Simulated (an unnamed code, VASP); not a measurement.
## One calculation of Y8ClF23 (a cell with a defect), two programs

```
Y F Cl
1.0
     0.00000    6.85620    4.35540
     6.38818    0.00000    4.35540
     6.38818    6.85620    0.00000
Y F Cl
8 23 1
Direct
  0.52679 0.41037 0.22103
  0.02897 0.90819 0.72321
  0.88714 0.51908 0.36286
  0.40629 0.03117 0.84371
  0.59140 0.97736 0.15241
  0.09759 0.47117 0.65860
  0.96048 0.06672 0.28952
  0.49770 0.61946 0.75230
  0.32271 0.03761 0.11783
  0.83501 0.56606 0.60450
  0.56966 0.33250 0.99542
  0.05415 0.82412 0.51160
  0.74302 0.35067 0.32053
  0.26254 0.86965 0.79795
  0.35992 0.25878 0.57694
  0.85727 0.75753 0.07948
  0.65458 0.93214 0.59542
  0.92953 0.15907 0.81740
  0.43260 0.65600 0.32047
  0.56635 0.35121 0.68365
  0.06714 0.83173 0.18286
  0.34158 0.07641 0.40167
  0.84833 0.56967 0.90842
  0.13217 0.22814 0.92729
  0.64550 0.75558 0.41499
  0.73840 0.13986 0.19585
  0.25458 0.64758 0.68034
  0.92947 0.16422 0.50698
  0.45205 0.68014 0.98746
  0.17052 0.44427 0.39273
  0.67306 0.94563 0.89008
  0.16349 0.41792 0.08651
```

Alike in both runs: functional PBE; k mesh 3 × 3 × 3; occupations fermi-dirac, width 0.01 eV; no spin polarisation.

The unnamed code relaxed the structure, and its values are those at the end. VASP's run is a single point on that final structure, the one shown.

|  | VASP | unnamed code |
| --- | --- | --- |
| version | VASP 6.6.1 | unnamed code |
| potentials or method | VASP PAW PBE potentials, release 64 (Y_sv, F, Cl) | plane-wave PAW, scalar-relativistic |
| plane-wave cutoff (eV) | 520 | 420 |
| valence electrons in the cell | 256 | 256 |

|  | VASP | unnamed code | unnamed code less VASP |
| --- | --- | --- | --- |
| gap on the k mesh at the Fermi level (eV) | 6.57 | 6.57 | 0.000 |
| pressure (GPa) | 8.3 | 8.5 | +0.24 |
| rms of the force components (eV/Å) | 0.006 | 0.002 | -0.0039 |

The functional is the same, so the differences come from potentials, cutoffs and numerics. The unnamed code warned: «gradients_without_spin_orbit».

PBE gaps usually lie below the measured ones, often by a third to a half.

Time and hardware:

|  | unnamed code | VASP |
| --- | --- | --- |
| wall time | 168 s | not given |
| run on | 1 thread | 1 core |
| processor | Intel Xeon 6975P-C (Granite Rapids) | Intel Xeon Platinum 8488C (Sapphire Rapids) |
| launch command | `dft run input.yaml --threads 1 --pin off --max-ram 3072MiB --backend cpu --events-out ev --progress --plain --runs-dir out` | `mpirun -np 1 vasp_std > vasp.out` |

Each run was timed once on a shared host, so it is rough. The unnamed code's time covers its whole relaxation, of 5 steps. The unnamed code was a development build.
